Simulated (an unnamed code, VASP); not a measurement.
# Cross-check of TlBr between VASP and the unnamed code, part 2 of 2

Wanted: the spread between two codes on one cell, functional and k mesh. The cell is taken from a series of VASP runs on this material, whose earlier steps may have relaxed, scaled or displaced it; both programs get it as it stands.

VASP 6.6.1 and the unnamed code.

So far: The structure; VASP: zone-centre phonons, LDA.

### 3. The unnamed code: zone-centre phonons, LDA

Level of this step: the unnamed code beside VASP: Kohn-Sham DFT, plane waves, LDA (unnamed code).

The unnamed code runs on its default PAW (the set named soft_2) files.

The same cell, functional (in two slightly different forms) and mesh now go to the unnamed code, which takes its cutoff from its data sets.

File input.yaml:

```yaml
crystal:
  lattice:
    - [0.0, 3.342042, 3.342042]
    - [3.342042, 0.0, 3.342042]
    - [3.342042, 3.342042, 0.0]
  atoms:
    - { symbol: Tl, position: [0.0, 0.0, 0.0] }
    - { symbol: Br, position: [0.5, 0.5, 0.5] }
hamiltonian:
  xc: lda
  pseudopotentials: { kind: paw }
kpoints:
  mp_grid: { grid: [10, 10, 10] }
scf:
  occupations: { method: fixed }
phonons:
  method: dfpt
  qpoints: [[0, 0, 0]]
  dielectric: true
  rigid_motions: translations
```

Launch:

```
$ dft run input.yaml --threads 4 --pin off --max-ram 9216MiB --backend cpu --events-out ev --progress --plain --runs-dir out
```

Numbers of over 12 decimals in the logs are rounded to 6 here.

Output:

```text
Engine: dft, aarch64-unknown-linux-gnu
Pseudopotentials: kind: paw
Pseudopotential: Tl, paw, valence charge 13, recommended cutoff 420 eV (normal), Tl.paw
Pseudopotential: Br, paw, valence charge 7, recommended cutoff 420 eV (normal), Br.paw
Functional definition: SPW92
  exchange = slater_x
  correlation = pw_c
Crystal: 2 atoms, lattice volume = 74.656 Å³
Basis set: ecut = 420 eV, 1459 PW (Γ), exchange–correlation on 64×64×64 points (8 copies of the dense FFT grid, shifted against one another)
Bands: 14, of which v1, the nominal top of the filled ones, is band 10 counted from 1 (9 counted from 0)
Symmetry: 48 space group operations
k-points: 102 of 1000 (irreducible under 8 space group operations, time reversal used)
Non-local potential: Tl, projectors of the file, l = 0: 2, l = 1: 2, l = 2: 2, l = 3: 1
Non-local potential: Br, projectors of the file, l = 0: 2, l = 1: 2, l = 2: 2
PAW form: soft (Blöchl's): semilocal exchange-correlation on the pseudo side does not see the compensation charge
PAW frozen core: Tl, regenerated for the run's functional, and the local potential with it (the file was generated under x = pbe(κ = 0.804, μ = 0.219515), c = pbe(β = 0.066725))
PAW frozen core: Br, regenerated for the run's functional, and the local potential with it (the file was generated under x = pbe(κ = 0.804, μ = 0.219515), c = pbe(β = 0.066725))
PAW one-centre angular grid: Tl, 590 points (default); XC on 64 Gauss nodes
PAW one-centre angular grid: Br, 110 points (default); XC on 64 Gauss nodes
Initial density: superposition of atomic densities (neutral atoms: chi_scale 0, normalization atom), corrected by the library's trained network
Initial wavefunctions: pseudopotential atomic-orbital guess
Functional: x = slater, c = lda
SCF iter   1: F=—  HF=-13841.825278 eV  |F-HF|=—  |Δ(HF+E_count)|=         —  Δρ=4.01e-3  dr2=1.15e-2  ethr=1.77e-3  ⟨swp⟩=5.0  Hψ=6612  notcnv=0  defer=122
preconditioner: auto → none  [insulator: Δε(μ)=1.905 eV  Ē_g=12.424 eV  n_scr=14 (ndim 8)  ℏωp=19.2 eV  f_vac=0.061  ε∞_Penn≈3.4]
SCF iter   2: F=—  HF=-13841.819444 eV  |F-HF|=—  |Δ(HF+E_count)|=   5.83e-3  Δρ=1.51e-3  dr2=1.21e-3  ethr=5.74e-5  ⟨swp⟩=2.0  Hψ=3405  notcnv=0  defer=188
SCF iter   3: F=—  HF=-13841.819100 eV  |F-HF|=—  |Δ(HF+E_count)|=   3.44e-4  Δρ=3.74e-4  dr2=6.81e-5  ethr=6.06e-6  ⟨swp⟩=2.0  Hψ=1639  notcnv=0  defer=188
SCF iter   4: F=—  HF=-13841.819087 eV  |F-HF|=—  |Δ(HF+E_count)|=   1.33e-5  Δρ=8.00e-5  dr2=8.60e-6  ethr=3.40e-7  ⟨swp⟩=2.0  Hψ=2448  notcnv=0  defer=76
SCF iter   5: F=—  HF=-13841.819083 eV  |F-HF|=—  |Δ(HF+E_count)|=   3.22e-6  Δρ=2.12e-5  dr2=1.58e-7  ethr=4.30e-8  ⟨swp⟩=2.9  Hψ=2415  notcnv=0  defer=23
SCF iter   6: F=—  HF=-13841.819084 eV  |F-HF|=—  |Δ(HF+E_count)|=   3.99e-7  Δρ=4.45e-6  dr2=1.43e-8  ethr=7.89e-10  ⟨swp⟩=2.1  Hψ=2346  notcnv=0  defer=16
SCF iter   7: F=—  HF=-13841.819084 eV  |F-HF|=—  |Δ(HF+E_count)|=   5.25e-9  Δρ=8.73e-7  dr2=1.46e-10  ethr=7.15e-11  ⟨swp⟩=2.2  Hψ=2366  notcnv=0  defer=16
SCF iter   8: F=-13841.819084 eV  HF=-13841.819084 eV  |F-HF|=2.00e-11  |Δ(HF+E_count)|=  2.91e-11  Δρ=1.73e-7  dr2=3.65e-11  ethr=1.00e-12  ⟨swp⟩=7.9  Hψ=8951  notcnv=0
SCF 1 converged in 8 iterations: F = -13841.819084 eV  dr2 = 3.65e-11
  greatest PAW one-centre occupation: 0.967 electrons in one spin orbital (limit 2), on the Tl atom at site 0 (counted from 0), in its partial waves of l = 2
NSCF: frozen V_eff on 2 k-points
DFPT response loops at Γ: preconditioner auto → none (the input reference at scf.mixing.eps_inf says where Resta's filter doesn't serve); β = 0.50; Broyden in place of MSR1
── the response to a field inside a basis, on 10×10×10 k-points: an SCF that follows is theirs, and a resumed run solves both again ──
Bands: 11, of which v1, the nominal top of the filled ones, is band 10 counted from 1 (9 counted from 0)
k-points: 110 of 1000 (irreducible under 12 space group operations)
Initial density: handed on by an earlier stage of this run
Initial wavefunctions: pseudopotential atomic-orbital guess (no wavefunctions were taken with the density)
Eigensolver: Dense (110 Hₖ)
SCF iter   1: F=—  HF=-13841.817793 eV  |F-HF|=—  |Δ(HF+E_count)|=         —  Δρ=3.43e-5  dr2=2.13e-7  ethr=1.00e-1
preconditioner: auto → none  [insulator: Δε(μ)=2.087 eV  Ē_g=10.657 eV  n_scr=14 (ndim 8)  ℏωp=19.2 eV  f_vac=0.054  ε∞_Penn≈4.3]
SCF iter   2: F=-13841.817793 eV  HF=-13841.817793 eV  |F-HF|=1.15e-7  |Δ(HF+E_count)|=   3.11e-7  Δρ=1.67e-5  dr2=5.21e-8  ethr=1.06e-9
SCF 1 converged in 2 iterations: F = -13841.817793 eV  dr2 = 5.21e-8
DFPT response loops at Γ: mixed as the last ones told, above
SCF converged after 8 iterations
Free energy (F): -13841.819084 eV
Harris-Foulkes:  -13841.819084 eV  (|F-HF|=2.00e-11)
Internal energy: -13841.819084 eV  (E = F + TS)
E sigma→0 (E₀):  -13841.819084 eV
Fermi energy:    3.298936 eV
--- Per-component energies (eV) ---
  E_band       = -79.431437
  E_kinetic    = 463.859858
  E_local      = -1379.639799  (includes V_loc(G=0)·N_el)
  E_nonlocal   = 393.700083
  E_hartree    = 486.523156
  E_xc         = -489.347059
  E_vxc        = -246.676435  (∫ρ·V_xc dr)
  E_paw        = -12026.725253  (= ΣΔE_a)
  E_vpaw       = -283.721663  (= ΣTr[D̂ρ^β])
  E_aug_tail   = 0.000034  (compensation charges beyond the density's cutoff)
  E_ewald      = -1290.255053
  E_core_change = 0.064950  (= ΣΔE_core)
  E_smearing   = -0.000000  (= −TS)
  E_closure    = 0.000000  (closes the sum)
  Σ components = -13841.819084   (vs F -13841.819084, Δ=0.00e0)
--- Band table (eV; the first three rows and the last of 102) ---
  k-point 0: bands = [... 6 lower, -1.0196, 1.7269, 1.7269, 1.7269, 9.3407, 9.3407, 9.3407, 11.3017]
  k-point 1: bands = [... 6 lower, -1.1321, 1.7405, 1.7405, 1.8767, 8.5682, 9.0274, 9.0274, 11.1266]
  k-point 2: bands = [... 6 lower, -1.3885, 1.7778, 1.7778, 2.2442, 7.3767, 8.4111, 8.4111, 10.9792]
  k-point 101: bands = [... 6 lower, -1.1326, 0.6015, 0.8667, 2.3502, 7.2157, 8.2019, 8.2071, 11.3156]
--- Phonons (Γ-DFPT): 2 representative perturbations + reference, on 102 of 1000 k-points (Σ response iterations 6) ---
  k mesh reduced under 8 symmetry operations, with k and −k counted as one. Each operation leaves every solved perturbation unchanged. A smaller set is not considered because the run solves the response to a homogeneous field
  ASR residual: 1.859e-4 → 0.000e0 eV/Å²; symmetrization residual: 7.617e-6 eV/Å²
  ASR residual per site (eV/Å²): 1.86e-4 1.51e-4
  Γ frequencies (cm⁻¹): 0.00 0.00 0.00 37.92 37.92 37.92
  ε∞ (high-frequency dielectric tensor):
        5.090861     0.000000    -0.000000
        0.000000     5.090861    -0.000000
       -0.000000    -0.000000     5.090861
  ε⁰ (static dielectric tensor: ions relaxed, cell fixed):
       33.879437    -0.000000     0.000000
       -0.000000    33.879437    -0.000000
        0.000000    -0.000000    33.879437
  ε⁰ − ε∞ (ionic part):
       28.788576    -0.000000     0.000000
       -0.000000    28.788576    -0.000000
        0.000000    -0.000000    28.788576
  softest optical mode at Γ: 37.92 cm⁻¹; the repairs (sum rule, projections) moved no ω² at Γ by more than (0.82 cm⁻¹)²
  Born effective charges Z* (e; rows j = field, columns β = displacement):
    site 0:
         1.89948    0.00000    0.00000
        -0.00000    1.89948   -0.00000
         0.00000   -0.00000    1.89948
    site 1:
        -1.89948   -0.00000   -0.00000
         0.00000   -1.89948    0.00000
        -0.00000    0.00000   -1.89948
  Z* charge neutrality: 5.987e-4 e pre-enforcement
  solved inside a basis spanned on kpoints, on 10×10×10 k-points, its susceptibility summed on 14×14×14: ε∞ is read to err by 1.4e-2, Z* by 1.4e-2 e (field_mesh: kpoints solves on kpoints); Z* is corrected for what the basis lacks
  optical modes at Γ without the LO–TO term, one row a degenerate level:
      ω (cm⁻¹)  modes    IR ((D/Å)²/amu)
         37.92      3             4.3471
  optical modes at Γ + LO–TO along q̂ = [1.0000, 0.0000, 0.0000]:
      ω (cm⁻¹)  modes    IR ((D/Å)²/amu)
         37.92      2             2.8981
         97.82      1             1.4490
  optical modes at Γ + LO–TO along q̂ = [0.0000, 1.0000, 0.0000]:
      ω (cm⁻¹)  modes    IR ((D/Å)²/amu)
         37.92      2             2.8981
         97.82      1             1.4490
  optical modes at Γ + LO–TO along q̂ = [0.0000, 0.0000, 1.0000]:
      ω (cm⁻¹)  modes    IR ((D/Å)²/amu)
         37.92      2             2.8981
         97.82      1             1.4490
--- Phonons (arbitrary-q DFPT): 1 explicit q-point ---
  q = [0, 0, 0] (of the zone-centre solve; hermiticity 5.01e-5, symmetrization 2.03e-12): -0.00 -0.00 0.00 37.92 37.92 37.92
  sum rule: each row above includes the acoustic sum rule's correction from the zone centre's row sums; it moved no ω² by more than (0.72 cm⁻¹)²
```

The job ended after 25 s (4 threads of Arm Neoverse V1, shared host; peak memory 0.7 GiB; 95 s of CPU time).

In the SCF lines HF is the Harris–Foulkes energy and dr2 the Hartree energy of the density residual, in eV; the loop may stop once dr2 is under the threshold and the program's other checks hold. Hψ counts applications of the Hamiltonian.

### 4. Side by side

Known differences besides the potentials themselves: the two LDA forms differ slightly; the cutoff is 420 eV in the unnamed code and 400 eV in VASP; VASP's log shows a relativistic correction to its local exchange, the unnamed code's none. Total energies have different zeros and are not compared.

Both answers:

```tsv
quantity	unnamed code	VASP	difference
ε∞ xx	5.09	5.12	-0.50 %
ε∞ yy	5.09	5.12	-0.50 %
ε∞ zz	5.09	5.12	-0.50 %
Born charge of Tl1 (mean of the diagonal) (e)	1.90	1.90	0.00
Born charge of Br2 (mean of the diagonal) (e)	-1.90	-1.90	0.00
optical mode 1 to 3 (cm⁻¹)	37.9	39.9	-2.0
```

Modes are paired by rising frequency and degeneracy, not by their patterns, so a pair may still set unlike modes beside each other.

### 5. Summary of results

| Quantity | Value |
| --- | --- |
| r.m.s. difference of the optical zone-centre modes, each program's sorted by frequency (zone-centre phonons, LDA) | 2.0 cm⁻¹ |

The r.m.s. difference of the optical zone-centre modes, each program's sorted by frequency is 2.0 cm⁻¹ (zone-centre phonons, LDA). Such differences can come from data sets, numerical settings and the points named under the comparisons, not from the functional's error against experiment.

[Lines on the potential files, build, host, timing and source positions are cut from VASP's logs without a mark.]

[Logs are printed without paths, hosts, clocks, repeated set-up lines and the standing remarks that a program may print on its own settings, such as how far it seeks lower states.]

[Hosts, paths, dates, database ids (printed as entryN), source tags and the programs' standing remarks are cut or masked in the printed files.]
